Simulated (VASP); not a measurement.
Set up this calculation in VASP 6.6.1, as the native input.

| Item | Value |
| --- | --- |
| Task | electric field gradients |
| Functional | PBEsol |
| Potentials or basis | VASP PAW PBE potentials, release 64 (Sc_sv, Pd) |
| Cutoff | 520 eV |
| k mesh | 12 × 12 × 12 |
| Occupations | fermi-dirac, width 0.05 eV |
| Spin | no spin polarisation |
| Dipole correction | no |
| Further INCAR settings | ALGO = Normal; EDIFF = 1e-08; NBANDS = 18 |

The structure of ScPd lies in POSCAR:

```
ScPd
1.0
    3.2830000000      0.0000000000      0.0000000000
    0.0000000000      3.2830000000      0.0000000000
    0.0000000000      0.0000000000      3.2173400000
Sc Pd
1 1
Direct
    0.5000000000      0.5000000000      0.5000000000
    0.0000000000      0.0000000000      0.0000000000
```

This cell differs from its parent crystal: zz strain of -2 %.

One way to write it, as run:

INCAR

```
SYSTEM = ScPd
PREC = Accurate
ENCUT = 520
EDIFF = 1E-8
ISMEAR = -1
SIGMA = 0.05
LREAL = .False.
LASPH = .True.
NELM = 80
ALGO = Normal
ISIF = 2
LWAVE = .False.
LCHARG = .False.
GGA = PS
LEFG = .True.
NBANDS = 18
```

KPOINTS

```
Automatic mesh
0
Gamma
  12 12 12
  0 0 0
```

Potentials or basis: VASP PAW PBE potentials, release 64 (Sc_sv, Pd).

The run is started by

```console
$ cat potpaw_PBE.64/Sc_sv/POTCAR potpaw_PBE.64/Pd/POTCAR > POTCAR
$ mpirun -np 1 vasp_std > vasp.out
```

It gave:

| Item | Value |
| --- | --- |
| Pressure | 0.9 GPa |
| Band gap on the k mesh | zero (an odd number of electrons rules out a gap without spin polarisation) |
| Largest electric field gradient by atom | Sc +2.0; Pd -0.2 V/Å² |

Caveat: the cell differs from its parent crystal (zz strain of -2 %); without QUAD_EFG the Cq values of the log hold for a quadrupole moment of 1 mb, not for the nuclei; the PAW data sets were made with another functional, which shifts forces and pressure a little.

It took 31 s on 1 thread of Intel(R) Xeon(R) 6975P-C (Granite Rapids), on a shared host, peak memory 0.24 GiB.
